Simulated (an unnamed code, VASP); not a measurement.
# Cross-check of Te2Pt between VASP and the unnamed code

One calculation is typed for both programs; each brings its own data sets. How far apart do they land? Of the first pair: The structure shown is the start of the unnamed-code relaxation below; VASP solves that cell, so the two are compared at the walk's first step.

Method: plane waves, with VASP 6.6.1 beside it; PBE, in the unnamed code.

## 1. The starting structure

The cell holds 3 atoms: 1 Pt and 2 Te. Cell: a = 4.010 Å, b = 4.010 Å, c = 28.893 Å, α = 90.0°, β = 90.0°, γ = 120.0°. Vacuum lies along c. The height across the vacuum is the one that the program set for its solve, not the one typed.

## 2. The unnamed code: relaxation, PBE

The unnamed code runs on its default PAW (the set named soft_2) files.

The two programs are compared at the cell with which this relaxation starts, whose forces are those of its first step.

Contents of input.yaml:

```yaml
crystal:
  lattice:
    - [4.01023843, 0.0, 0.0]
    - [-2.00511922, 3.47296836, 0.0]
    - [0.0, 0.0, 18.5631]
  atoms:
    - { symbol: Pt, position: [0.33333333, 0.66666667, 0.5] }
    - { symbol: Te, position: [0.0, 0.0, 0.56858834] }
    - { symbol: Te, position: [0.66666667, 0.33333333, 0.43141166] }
  periodic: [true, true, false]
kpoints:
  mp_grid: { grid: [8, 8, 1] }
scf:
  occupations: { method: fermi_dirac, width: 0.05 }
hamiltonian:
  xc: pbe
  pseudopotentials: { kind: paw }
output:
  forces: true
  stress: true
relax:
  f_tol: 0.02
  max_steps: 50
  cell: {}
```

On the command line:

```bash
dft run input.yaml --threads 4 --pin off --max-ram 8192MiB --backend cpu --events-out ev --progress --plain --runs-dir out
```

Numbers of over 12 decimals in the logs are rounded to 6 here.

The program printed:

```text
Warning: crystal.periodic: the lattice vector that does not repeat stood 0.000° off the slab's normal, 18.563 Å along it as the deck builds it. The run solves the slab on a vector along the normal, 28.893 Å long, with every atom where it was (on the deck's vector they left 16.02 Å outside them, and the widest stretch free of ions among them is 1.27 Å). A fractional position that the run reports is one of the run's ce [...]
crystal.periodic: the lattice vector that does not repeat stood 0.000° off the slab's normal, 18.563 Å along it as the deck builds it. The run solves the slab on a vector along the normal, 28.893 Å long, with every atom where it was (on the deck's vector they left 16.02 Å outside them, and the widest stretch free of ions among them is 1.27 Å). A fractional position that the run reports is one of the run's cell, which [...]
Engine: dft, x86_64-unknown-linux-gnu
Pseudopotentials: kind: paw
Pseudopotential: Pt, paw, valence charge 18, recommended cutoff 420 eV (normal), Pt.paw
Pseudopotential: Te, paw, valence charge 16, recommended cutoff 420 eV (normal), Te.paw
Functional definition: PBE
  parameter kappa = 0.804
  parameter beta = 0.066725
  exchange = pbe_x(kappa = kappa, mu = beta*pi^2/3)
  correlation = pbe_c(beta = beta)
Crystal: 3 atoms, lattice volume = 402.403 Å³
Basis set: ecut = 420 eV, 7873 PW (Γ), exchange–correlation on 54×54×400 points (8 copies of the dense FFT grid, shifted against one another)
Bands: 30, of which v1, the nominal top of the filled ones, is band 25 counted from 1 (24 counted from 0)
Symmetry: 12 space group operations
Space group: P-3m1 (ITA 164), of the structure as read, at distance tolerance 7.4e-5 Å
k-points: 10 of 64
Non-local potential: Pt, projectors of the file, l = 0: 3, l = 1: 2, l = 2: 2, l = 3: 1
Non-local potential: Te, projectors of the file, l = 0: 2, l = 1: 2, l = 2: 2, l = 3: 2
PAW form: soft (Blöchl's): semilocal exchange-correlation on the pseudo side does not see the compensation charge
PAW one-centre angular grid: Pt, 590 points (default); XC on 64 Gauss nodes
PAW one-centre angular grid: Te, 590 points (default); XC on 64 Gauss nodes
Initial density: superposition of atomic densities (neutral atoms: chi_scale 0, normalization atom), corrected by the library's trained network
Initial wavefunctions: pseudopotential atomic-orbital guess
Functional: x = pbe(κ = 0.804, μ = 0.219515), c = pbe(β = 0.066725)
SCF iter   1: F=—  HF=-26483.850215 eV  |F-HF|=—  |Δ(HF+E_count)|=         —  Δρ=1.34e-3  dr2=8.39e-3  ethr=1.77e-3  ⟨swp⟩=15.4  Hψ=2166  notcnv=0
preconditioner: auto → Resta (q_TF=auto, 1.927 Å⁻¹)  ε∞=2.0  [insulator: Δε(μ)=0.808 eV  Ē_g=8.672 eV  σ=0.050 eV  W_gap=1.00  n_scr=58 (ndim 8)  ℏωp=8.7 eV  f_vac=0.773  D(μ)=0.00/eV (n_scr^D=0)  ε∞_Penn≈2.0  vacuum switching on, ρ_ref=5.5e-3 e/Å³]
[...]
SCF iter   2: F=—  HF=-26483.952651 eV  |F-HF|=—  |Δ(HF+E_count)|=   7.81e-3  Δρ=2.74e-3  dr2=2.32e-2  ethr=1.27e-4  ⟨swp⟩=3.9  Hψ=673  notcnv=0
SCF iter   3: F=—  HF=-26483.953541 eV  |F-HF|=—  |Δ(HF+E_count)|=   8.90e-4  Δρ=1.71e-3  dr2=1.72e-2  ethr=4.64e-5  ⟨swp⟩=2.8  Hψ=481  notcnv=0
SCF iter   4: F=—  HF=-26483.951603 eV  |F-HF|=—  |Δ(HF+E_count)|=   1.94e-3  Δρ=4.30e-4  dr2=6.88e-4  ethr=3.45e-5  ⟨swp⟩=2.9  Hψ=512  notcnv=0
SCF iter   5: F=—  HF=-26483.951635 eV  |F-HF|=—  |Δ(HF+E_count)|=   3.23e-5  Δρ=1.00e-4  dr2=3.64e-5  ethr=1.38e-6  ⟨swp⟩=3.1  Hψ=525  notcnv=0
SCF iter   6: F=—  HF=-26483.951620 eV  |F-HF|=—  |Δ(HF+E_count)|=   1.48e-5  Δρ=2.32e-5  dr2=2.72e-6  ethr=7.29e-8  ⟨swp⟩=3.4  Hψ=589  notcnv=0
SCF iter   7: F=-26483.951622 eV  HF=-26483.951622 eV  |F-HF|=2.11e-8  |Δ(HF+E_count)|=   1.20e-6  Δρ=4.97e-6  dr2=1.11e-7  ethr=6.00e-10  ⟨swp⟩=5.5  Hψ=1618  notcnv=0
SCF 2 converged in 7 iterations: F = -26483.951622 eV  dr2 = 1.11e-7
relax step   2: F+E_penalty+E_count = -26483.95162169 eV  Δ(F+E_penalty+E_count) = -1.056e-1 eV  max|allowed force component| = 7.953e-1 eV/Å  Δτ_max = 0.1949 Å  P = -2.022 N/m  Ω = 407.036 Å³  energy of the carried Pulay correction = -2.262e-4 eV  fix = [c, alpha, beta]  reactions: c -0.000 N/m  (7 SCF iters, dr2 threshold 3.00e-7 eV, accepted)
[...]
relax step   3: F+E_penalty+E_count = -26484.02009354 eV  Δ(F+E_penalty+E_count) = -6.847e-2 eV  max|allowed force component| = 3.174e-2 eV/Å  Δτ_max = 0.0781 Å  P = -0.207 N/m  Ω = 406.210 Å³  energy of the carried Pulay correction = -1.860e-4 eV  fix = [c, alpha, beta]  reactions: c -0.000 N/m  (7 SCF iters, dr2 threshold 3.00e-7 eV, accepted)
[...]
relax step   4: F+E_penalty+E_count = -26484.02039921 eV  Δ(F+E_penalty+E_count) = -3.057e-4 eV  max|allowed force component| = 4.341e-3 eV/Å  Δτ_max = 0.0012 Å  P = -0.032 N/m  Ω = 405.323 Å³  energy of the carried Pulay correction = -1.428e-4 eV  fix = [c, alpha, beta]  reactions: c -0.000 N/m  (5 SCF iters, dr2 threshold 6.81e-8 eV, accepted)
[...]
relax step   5: F+E_penalty+E_count = -26484.02053736 eV  Δ(F+E_penalty+E_count) = -1.382e-4 eV  max|allowed force component| = 4.320e-3 eV/Å  Δτ_max = 0.0000 Å  P = -0.033 N/m  Ω = 405.323 Å³  fix = [c, alpha, beta]  reactions: c -0.000 N/m  stress off target by 3.34e-2 N/m on what of the cell is left free  SCF on the basis re-selected at this cell (its energy is not comparable with the rows above)  (7 SCF iters)
basis re-selected at this cell: Δ(F+E_penalty+E_count) = -1.382e-4 eV, ΔP = -0.002 N/m vs the last step (what re-selecting the basis moved, of the pressure what is left beyond the Pulay correction that the steps carried, after the strain that the cell walked since its last selection, with what the two solves' SCF thresholds leave and, on support functions, any second-order correction that the steps lacked; it is no m [...]
SCF converged after 7 iterations
Free energy (F): -26484.020537 eV
Harris-Foulkes:  -26484.020537 eV  (|F-HF|=6.27e-9)
Internal energy: -26484.020486 eV  (E = F + TS)
E sigma→0 (E₀):  -26484.020512 eV
Entropy (-TS):   -0.000051 eV (-0.017 meV/atom)
Fermi energy:    -4.414207 eV
--- Per-component energies (eV) ---
  E_band       = -1593.345107
  E_kinetic    = 998.408050
  E_local      = -98394.221542  (includes V_loc(G=0)·N_el)
  E_nonlocal   = -421.764805
  E_hartree    = 48892.228760
  E_xc         = -510.142840
  E_vxc        = -510.755831  (∫ρ·V_xc dr)
  E_paw        = -18779.164934  (= ΣΔE_a)
  E_vpaw       = -1049.469385  (= ΣTr[D̂ρ^β])
  E_aug_tail   = -0.000130  (compensation charges beyond the density's cutoff)
  E_ewald      = 41730.636956
  E_smearing   = -0.000051  (= −TS)
  E_closure    = 0.000000  (closes the sum)
  Σ components = -26484.020537   (vs F -26484.020537, Δ=0.00e0)
--- Forces (eV/Å), atoms counted from 1 ---
  atom   1  Pt     0.00000000     0.00000000     0.00000000
  atom   2  Te    -0.00000000    -0.00000000     0.00432043
  atom   3  Te     0.00000000     0.00000000    -0.00432043
  max |Σ_I F_I| component: 2.89e-19 eV/Å
--- 2D stress c σ (N/m, compression-positive) ---
       -0.033391       0.000000       0.000000
        0.000000      -0.033391      -0.000000
        0.000000      -0.000000      -0.000000
  P = ½ c Tr σ = -0.0334 N/m
--- Relaxed structure (4 steps of the walk, 4 accepted, 1 SCFs on fresh bases) ---
  F+E_penalty+E_count = -26484.02053736 eV   max|allowed force component| = 4.320e-3 eV/Å   (the final SCF, on the basis selected at the relaxed cell)
  cell:  # Å, volume = 405.3232 Å³
    - [4.024762, 2.8972062966973815e-9, 0]
    - [-2.012381, 3.485546, 0]
    - [0, 0, 28.892849]
  atoms:
    - { symbol: Pt, position: [0.333333, 0.666667, 0.321240] }
    - { symbol: Te, position: [0, -2.1339600990034733e-18, 0.369309] }
    - { symbol: Te, position: [0.666667, 0.333333, 0.273172] }
```

Elapsed: 6.7 s, on 4 threads of Intel Xeon Platinum 8488C (Sapphire Rapids), shared host; peak memory 0.8 GiB.

In the SCF lines HF is the Harris–Foulkes energy and dr2 the Hartree energy of the density residual, in eV; the loop may stop once dr2 is under the threshold and the program's other checks hold. Hψ counts applications of the Hamiltonian.

## 3. VASP: single point, PBE, start cell, pair 1

The same cell, functional, mesh and smearing now go to VASP, with its own data sets.

Lines of VASP's logs that name or quote its potential files are left out.

Contents of INCAR:

```
SYSTEM = Te2Pt
PREC = Accurate
ENCUT = 400
EDIFF = 1E-06
NELM = 120
ISMEAR = -1
SIGMA = 0.05
LREAL = .FALSE.
ALGO = Normal
GGA = PE
NBANDS = 17
LASPH = .TRUE.
LORBIT = 11
LWAVE = .FALSE.
LCHARG = .FALSE.
ISIF = 2
LDIPOL = .TRUE.
IDIPOL = 3
DIPOL = 0.5 0.5 0.321
LVHAR = .TRUE.
GGA_COMPAT = .FALSE.
EFERMI = MIDGAP
NELMDL = -8
KPAR = 2
```

Contents of POSCAR:

```
Te2Pt
1.0
    4.0102380000      0.0000000000      0.0000000000
   -2.0051190000      3.4729680000      0.0000000000
    0.0000000000      0.0000000000     28.8928490000
Pt Te
1 2
Direct
    0.3333333333      0.6666666667      0.3212403872
    0.0000000000      0.0000000000      0.3653070696
    0.6666666667      0.3333333333      0.2771737048
```

Contents of KPOINTS:

```
Automatic mesh
0
Gamma
8 8 1
0 0 0
```

The projector-augmented-wave data sets are Pt and Te (PBE family, release 64).

On the command line:

```bash
mpirun -np 2 vasp_std
```

The program printed:

```text
[banner, memory and clock lines left out]
running    2 mpi-ranks, on    1 nodes
 distrk:  each k-point on    1 cores,    2 groups
 distr:  one band on    1 cores,    1 groups

 POSCAR found type information on POSCAR PtTe
 POSCAR found :  2 types and       3 ions
 LDA part: xc-table for (Slater+PW92), standard interpolation
 POSCAR, INCAR and KPOINTS ok, starting setup
 FFT: planning ... GRIDC
 FFT: planning ... GRID_SOFT
 FFT: planning ... GRID
 WAVECAR not read
 entering main loop
       N       E                     dE             d eps       ncg     rms          rms(c)
DAV:   1     0.153707168277E+03    0.15371E+03   -0.56775E+03   340   0.719E+02
DAV:   2     0.470475493523E+01   -0.14900E+03   -0.13898E+03   528   0.137E+02
DAV:   3    -0.134207554994E+02   -0.18126E+02   -0.17927E+02   425   0.609E+01
DAV:   4    -0.138130883913E+02   -0.39233E+00   -0.39171E+00   499   0.106E+01
DAV:   5    -0.138192354057E+02   -0.61470E-02   -0.61466E-02   533   0.125E+00
DAV:   6    -0.138193482333E+02   -0.11283E-03   -0.11283E-03   510   0.111E-01
DAV:   7    -0.138193533709E+02   -0.51375E-05   -0.51372E-05   549   0.210E-02
DAV:   8    -0.138193535330E+02   -0.16215E-06   -0.16220E-06   446   0.271E-03    0.131E+01
DAV:   9    -0.134555178325E+02    0.36384E+00   -0.27321E+00   371   0.139E+01    0.853E+00
DAV:  10    -0.133882903383E+02    0.67227E-01   -0.10169E+00   386   0.899E+00    0.315E+00
DAV:  11    -0.133226622243E+02    0.65628E-01   -0.13592E-01   454   0.353E+00    0.708E-01
DAV:  12    -0.133199398899E+02    0.27223E-02   -0.43236E-02   420   0.157E+00    0.283E-01
DAV:  13    -0.133200419559E+02   -0.10207E-03   -0.19632E-03   463   0.314E-01    0.342E-01
DAV:  14    -0.133202026384E+02   -0.16068E-03   -0.12578E-04   459   0.794E-02    0.103E-01
[...]
DAV:  18    -0.133201198502E+02   -0.23885E-04   -0.48637E-06   321   0.104E-02    0.953E-03
DAV:  19    -0.133201349369E+02   -0.15087E-04   -0.36908E-06   358   0.127E-02    0.142E-02
DAV:  20    -0.133201405176E+02   -0.55806E-05   -0.12699E-06   314   0.521E-03    0.146E-02
DAV:  21    -0.133201449944E+02   -0.44769E-05   -0.25985E-07   352   0.278E-03    0.250E-03
DAV:  22    -0.133201472811E+02   -0.22866E-05   -0.90119E-08   339   0.202E-03    0.193E-03
DAV:  23    -0.133201486376E+02   -0.13565E-05   -0.77882E-08   341   0.199E-03    0.523E-04
DAV:  24    -0.133201500387E+02   -0.14011E-05   -0.46370E-08   333   0.852E-04    0.338E-04
DAV:  25    -0.133201509149E+02   -0.87616E-06   -0.17093E-08   359   0.347E-04
   1 F= -.13320151E+02 E0= -.13320115E+02  d E =-.718867E-04
```

(Part 1 of 2 ends here.)

[Lines on the potential files, build, host, timing and source positions are cut from VASP's logs without a mark.]

[Logs are printed without paths, hosts, clocks, repeated set-up lines and the standing remarks that a program may print on its own settings, such as how far it seeks lower states.]

[Hosts, paths, dates, database ids (printed as entryN), source tags and the programs' standing remarks are cut or masked in the printed files.]

[VASP runs that did not converge can be left out without a line of their own.]
